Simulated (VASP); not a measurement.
## Vibrations of CaF2 (Fluorite): a test of the settings

How far do the zone-centre frequencies of CaF2 (Fluorite) depend on the numerical settings? The starting structure is a measured crystal structure from the Crystallography Open Database.

Calculated with VASP 6.6.1; Kohn-Sham DFT with plane waves and PAW; LDA.

### Step 1. Starting point

It takes space group Fm-3m (No. 225, cubic). Conventional cell: a = 5.462 Å, b = 5.462 Å, c = 5.462 Å, α = 90.00°, β = 90.00°, γ = 90.00°. Ca has 8 F at 2.37 Å nearest. F has 4 Ca at 2.37 Å nearest. Farther neighbours and most contacts between anions are not listed.

As a file:

```
Ca F
1.0
     0.00000    2.73100    2.73100
     2.73100    0.00000    2.73100
     2.73100    2.73100    0.00000
Ca F
1 2
Direct
  0.00000 0.00000 0.00000
  0.75000 0.75000 0.75000
  0.25000 0.25000 0.25000
```

### Step 2. Reference modes

The cell comes from a relaxation at this level, not shown (37.99 Å³).

The input, INCAR:

```
SYSTEM = CaF2
PREC = Accurate
ENCUT = 520
EDIFF = 1E-08
NELM = 100
ISMEAR = 0
SIGMA = 0.03
LREAL = .FALSE.
ALGO = Normal
GGA = CA
NBANDS = 18
LORBIT = 11
LWAVE = .FALSE.
LCHARG = .FALSE.
KPAR = 8
IBRION = 8
LEPSILON = .TRUE.
LPEAD = .TRUE.
ISIF = 2
```

The input, POSCAR:

```
CaF2
1.0
    0.0000000000      2.6682843243      2.6682843243
    2.6682843243      0.0000000000      2.6682843243
    2.6682843243      2.6682843243      0.0000000000
Ca F
1 2
Direct
    0.0000000000      0.0000000000      0.0000000000
    0.7500000000      0.7500000000      0.7500000000
    0.2500000000      0.2500000000      0.2500000000
```

The input, KPOINTS:

```
Automatic mesh
0
Gamma
10 10 10
0 0 0
```

PAW data sets: Ca_sv and F (LDA family, release 64).

Run with:

```
$ mpirun -np 8 vasp_std
```

What it wrote:

```text
[banner, memory and clock lines left out]
running    8 mpi-ranks, on    1 nodes
 distrk:  each k-point on    1 cores,    8 groups
 distr:  one band on    1 cores,    1 groups

 POSCAR found type information on POSCAR CaF
 POSCAR found :  2 types and       3 ions
|                                                                             |
|           W    W    AA    RRRRR   N    N  II  N    N   GGGG   !!!           |
|           W    W   A  A   R    R  NN   N  II  NN   N  G    G  !!!           |
|           W    W  A    A  R    R  N N  N  II  N N  N  G       !!!           |
|           W WW W  AAAAAA  RRRRR   N  N N  II  N  N N  G  GGG   !            |
|           WW  WW  A    A  R   R   N   NN  II  N   NN  G    G                |
|           W    W  A    A  R    R  N    N  II  N    N   GGGG   !!!           |
|                                                                             |
|     For optimal performance we recommend to set                             |
|       NCORE = 2 up to number-of-cores-per-socket                            |
|     NCORE specifies how many cores store one orbital (NPAR=cpu/NCORE).      |
|     This setting can greatly improve the performance of VASP for DFT.       |
|     The default, NCORE=1 might be grossly inefficient on modern             |
|     multi-core architectures or massively parallel machines. Do your        |
|     Unfortunately you need to use the default for GW and RPA                |
|     calculations (for HF NCORE is supported but not extensively tested      |
|     yet).                                                                   |
|                                                                             |

 LDA part: xc-table for (Slater(with rela. corr.)+CA(PZ))
 , standard interpolation
 POSCAR, INCAR and KPOINTS ok, starting setup
 FFT: planning ... GRIDC
 FFT: planning ... GRID_SOFT
 FFT: planning ... GRID
 WAVECAR not read
 entering main loop
       N       E                     dE             d eps       ncg     rms          rms(c)
DAV:   1     0.212613067422E+03    0.21261E+03   -0.13759E+04  1692   0.137E+03
DAV:   2    -0.960101972946E+01   -0.22221E+03   -0.21618E+03  2084   0.361E+02
DAV:   3    -0.199263979434E+02   -0.10325E+02   -0.10298E+02  1794   0.838E+01
DAV:   4    -0.202845558297E+02   -0.35816E+00   -0.35776E+00  2862   0.127E+01
DAV:   5    -0.202874502457E+02   -0.28944E-02   -0.28943E-02  1862   0.115E+00    0.770E+00
DAV:   6    -0.190688414891E+02    0.12186E+01   -0.53098E+00  1730   0.164E+01    0.303E+00
DAV:   7    -0.190268556916E+02    0.41986E-01   -0.15552E-01  1976   0.373E+00    0.165E+00
DAV:   8    -0.190066369483E+02    0.20219E-01   -0.31033E-02  2098   0.195E+00    0.168E-01
DAV:   9    -0.190070629573E+02   -0.42601E-03   -0.42871E-03  2360   0.506E-01    0.112E-01
DAV:  10    -0.190072014825E+02   -0.13853E-03   -0.37289E-04  1910   0.167E-01    0.218E-02
DAV:  11    -0.190072073912E+02   -0.59087E-05   -0.23181E-05  1978   0.524E-02    0.943E-03
DAV:  12    -0.190072067004E+02    0.69075E-06   -0.78638E-06  2678   0.265E-02    0.323E-03
DAV:  13    -0.190072068164E+02   -0.11595E-06   -0.12731E-06  1886   0.110E-02    0.228E-03
DAV:  14    -0.190072067329E+02    0.83434E-07   -0.44415E-07  1882   0.486E-03    0.271E-04
DAV:  15    -0.190072067332E+02   -0.29195E-09   -0.47250E-09  1148   0.779E-04
   1 F= -.19007207E+02 E0= -.19007207E+02  d E =-.240562E-39
 Linear response reoptimize wavefunctions to high precision
DAV:   1    -0.190072067332E+02    0.20918E-10   -0.13746E-09  1386   0.373E-04
DAV:   2    -0.190072067332E+02   -0.10914E-10   -0.40084E-10   886   0.141E-04
 Linear response to external field (no local field effect), progress :
  Direction:   1
       N       E                     dE             d eps       ncg     rms          rms(c)
RMM:   1    -0.152255942485E+00   -0.15226E+00   -0.20638E-01  2112   0.363E+00
RMM:   2    -0.155176563996E+00   -0.29206E-02   -0.25473E-02  2179   0.816E-01
RMM:   3    -0.156901778093E+00   -0.17252E-02   -0.65522E-03  2295   0.300E-01
RMM:   4    -0.157273587194E+00   -0.37181E-03   -0.97964E-04  2469   0.118E-01
RMM:   5    -0.157330241645E+00   -0.56654E-04   -0.22175E-04  2507   0.511E-02
RMM:   6    -0.157341642663E+00   -0.11401E-04   -0.34748E-05  2363   0.216E-02
RMM:   7    -0.157343731887E+00   -0.20892E-05   -0.12815E-05  2281   0.991E-03
RMM:   8    -0.157344194414E+00   -0.46253E-06   -0.77209E-06  2174   0.450E-03
RMM:   9    -0.157344285555E+00   -0.91141E-07   -0.48772E-06  1997   0.221E-03
RMM:  10    -0.157344307010E+00   -0.21455E-07   -0.23466E-06  1857   0.976E-04
RMM:  11    -0.157344311499E+00   -0.44891E-08   -0.12699E-06  1816   0.484E-04
RMM:  12    -0.157344312542E+00   -0.10425E-08   -0.57885E-07  1695   0.226E-04
RMM:  13    -0.157344312786E+00   -0.24362E-09   -0.32446E-07  1420   0.113E-04
RMM:  14    -0.157344312671E+00    0.11470E-09   -0.12682E-07  1030   0.671E-05
RMM:  15    -0.157344312742E+00   -0.71263E-10   -0.70283E-08   592   0.504E-05
 change of polarisation eV/A/(eV/A) component  1 :     0.315    -0.001     0.001
 dielectric tensor                  component  1 :     2.499    -0.004     0.005
 Linear response to external field (no local field effect), progress :
  Direction:   2
       N       E                     dE             d eps       ncg     rms          rms(c)
[...]
RMM:  10    -0.151311470568E+00   -0.22352E-05   -0.64874E-06  8633   0.287E-03    0.245E-04
RMM:  11    -0.151312915727E+00   -0.14452E-05   -0.34788E-06  8522   0.132E-03    0.133E-04
RMM:  12    -0.151313097341E+00   -0.18161E-06   -0.16573E-06  8450   0.651E-04    0.286E-05
RMM:  13    -0.151313196546E+00   -0.99205E-07   -0.95786E-07  7484   0.289E-04    0.229E-05
RMM:  14    -0.151313225684E+00   -0.29139E-07   -0.39230E-07  6634   0.139E-04    0.428E-06
 change of polarisation eV/A/(eV/A) component  2 :    -0.000     0.285    -0.002
 dielectric tensor                  component  2 :    -0.000     2.359    -0.009
 Linear response to external field, progress :
  Direction:   3
       N       E                     dE             d eps       ncg     rms          rms(c)
RMM:   1    -0.150729168583E+00   -0.15073E+00   -0.20565E-01  4468   0.361E+00
RMM:   2    -0.153245151458E+00   -0.25160E-02   -0.23088E-02  4546   0.787E-01    0.683E-01
RMM:   3    -0.146051767366E+00    0.71934E-02   -0.10580E-02  5888   0.706E-01    0.335E-01
RMM:   4    -0.148291630974E+00   -0.22399E-02   -0.41142E-03  6291   0.511E-01    0.101E-01
RMM:   5    -0.150888060925E+00   -0.25964E-02   -0.14880E-03  7134   0.221E-01    0.192E-02
RMM:   6    -0.151142209543E+00   -0.25415E-03   -0.33218E-04  8179   0.806E-02    0.144E-02
RMM:   7    -0.151322008361E+00   -0.17980E-03   -0.51760E-05  7914   0.346E-02    0.275E-03
RMM:   8    -0.151305308066E+00    0.16700E-04   -0.22852E-05  8295   0.153E-02    0.128E-03
RMM:   9    -0.151309218453E+00   -0.39104E-05   -0.11786E-05  8683   0.644E-03    0.643E-04
RMM:  10    -0.151311181011E+00   -0.19626E-05   -0.58985E-06  8632   0.286E-03    0.247E-04
RMM:  11    -0.151312731209E+00   -0.15502E-05   -0.34913E-06  8526   0.132E-03    0.133E-04
RMM:  12    -0.151312825495E+00   -0.94286E-07   -0.13574E-06  8419   0.650E-04    0.319E-05
RMM:  13    -0.151312960374E+00   -0.13488E-06   -0.88690E-07  7541   0.291E-04    0.186E-05
RMM:  14    -0.151313038793E+00   -0.78419E-07   -0.33494E-07  6534   0.139E-04    0.551E-06
 change of polarisation eV/A/(eV/A) component  3 :    -0.001    -0.001     0.285
 dielectric tensor                  component  3 :    -0.003    -0.003     2.359
 Linear response DOF=           2
 Linear response progress:
  Degree of freedom:   1/  2
       N       E                     dE             d eps       ncg     rms          rms(c)
RMM:   1    -0.440759371006E+00   -0.44076E+00    0.23070E-01  4349   0.945E+00
RMM:   2    -0.403461677780E+00    0.37298E-01   -0.48171E-02  5725   0.197E+00    0.215E-01
RMM:   3    -0.404286951116E+00   -0.82527E-03   -0.19996E-02  7476   0.585E-01    0.156E-01
RMM:   4    -0.404608741767E+00   -0.32179E-03   -0.33479E-03  8124   0.246E-01    0.808E-02
RMM:   5    -0.404379303668E+00    0.22944E-03   -0.37460E-04  7707   0.112E-01    0.847E-03
RMM:   6    -0.404455231513E+00   -0.75928E-04   -0.17159E-04  8545   0.526E-02    0.108E-02
RMM:   7    -0.404445379123E+00    0.98524E-05   -0.31240E-05  8588   0.224E-02    0.764E-03
RMM:   8    -0.404416247368E+00    0.29132E-04   -0.11848E-05  8341   0.123E-02    0.284E-03
RMM:   9    -0.404404684686E+00    0.11563E-04   -0.71711E-06  8512   0.688E-03    0.906E-04
RMM:  10    -0.404403886118E+00    0.79857E-06   -0.59232E-06  8930   0.403E-03    0.915E-04
RMM:  11    -0.404399861323E+00    0.40248E-05   -0.50649E-06  8046   0.279E-03    0.174E-04
RMM:  12    -0.404399344611E+00    0.51671E-06   -0.46594E-06  8746   0.183E-03    0.583E-05
RMM:  13    -0.404399530359E+00   -0.18575E-06   -0.30649E-06  9219   0.123E-03    0.574E-05
RMM:  14    -0.404399469789E+00    0.60570E-07   -0.22020E-06  8872   0.905E-04    0.945E-05
[...]
RMM:  20    -0.404400703220E+00    0.50490E-07   -0.37488E-07  7835   0.222E-04    0.558E-06
RMM:  21    -0.404400705864E+00   -0.26446E-08   -0.32290E-07  8413   0.176E-04    0.651E-06
RMM:  22    -0.404400735875E+00   -0.30010E-07   -0.25994E-07  7877   0.143E-04    0.642E-06
RMM:  23    -0.404400743989E+00   -0.81144E-08   -0.19941E-07  7626   0.116E-04    0.820E-06
RMM:  24    -0.404400733791E+00    0.10199E-07   -0.16820E-07  6885   0.957E-05    0.121E-05
RMM:  25    -0.404400739519E+00   -0.57285E-08   -0.13118E-07  5827   0.789E-05    0.133E-05
RMM:  26    -0.404400738681E+00    0.83773E-09   -0.11124E-07  5383   0.655E-05    0.151E-05
RMM:  27    -0.404400745495E+00   -0.68139E-08   -0.87825E-08  6421   0.551E-05    0.153E-05
 first order change of Fermi-energy  -0.48388E-06
 force on displaced ion       1 direction 1 :  -5.720   0.000   0.000
 Born effective charge ion    1 direction 1 :   2.376   0.000   0.000
 Linear response progress:
  Degree of freedom:   2/  2
       N       E                     dE             d eps       ncg     rms          rms(c)
RMM:   1    -0.535366970027E+00   -0.53537E+00    0.48877E-01 12277   0.449E+00
RMM:   2    -0.522232482426E+00    0.13134E-01   -0.14499E-02 10286   0.921E-01    0.891E-02
RMM:   3    -0.523526934336E+00   -0.12945E-02   -0.14199E-03 12534   0.206E-01    0.459E-02
RMM:   4    -0.525170741453E+00   -0.16438E-02   -0.61422E-04 12285   0.131E-01    0.993E-03
RMM:   5    -0.525314509046E+00   -0.14377E-03   -0.19212E-04 14679   0.498E-02    0.380E-03
RMM:   6    -0.525291394206E+00    0.23115E-04   -0.27486E-05 15102   0.192E-02    0.150E-03
RMM:   7    -0.525279958338E+00    0.11436E-04   -0.48767E-06 15084   0.782E-03    0.477E-04
RMM:   8    -0.525281154023E+00   -0.11957E-05   -0.89338E-07 15360   0.338E-03    0.120E-04
RMM:   9    -0.525281782995E+00   -0.62897E-06   -0.38271E-07 15724   0.148E-03    0.579E-05
RMM:  10    -0.525281610590E+00    0.17240E-06    0.38683E-07 15727   0.693E-04    0.508E-05
RMM:  11    -0.525281675436E+00   -0.64846E-07    0.94452E-08 15692   0.334E-04    0.161E-05
RMM:  12    -0.525281555666E+00    0.11977E-06   -0.80965E-08 16014   0.163E-04    0.621E-06
RMM:  13    -0.525281545360E+00    0.10306E-07    0.42701E-09 16152   0.784E-05    0.682E-06
RMM:  14    -0.525281590560E+00   -0.45200E-07    0.17356E-08 15982   0.377E-05    0.363E-06
RMM:  15    -0.525281603938E+00   -0.13378E-07    0.24172E-08 16039   0.193E-05    0.112E-06
RMM:  16    -0.525281598419E+00    0.55181E-08    0.16379E-08 15375   0.983E-06    0.180E-06
 first order change of Fermi-energy   0.56771E-04
 force on displaced ion       2 direction 1 :  -5.460  -0.000  -0.000
 Born effective charge ion    2 direction 1 :  -1.188   0.000   0.000
 Born effective charges drift removed
 Linear response finished
```

Wall time 2.1 min (8 MPI ranks of AMD EPYC 7R43, shared host); peak memory 4.4 GiB.

The logs omit lines about the potential files and the build; timing stands in the text.

(Continued in part 2 of 3.)

[Lines on the potential files, build, host, timing and source positions are cut from VASP's logs without a mark.]

[Logs are printed without paths, hosts, clocks, repeated set-up lines and the standing remarks that a program may print on its own settings, such as how far it seeks lower states.]

[Hosts, paths, dates, database ids (printed as entryN), source tags and the programs' standing remarks are cut or masked in the printed files.]
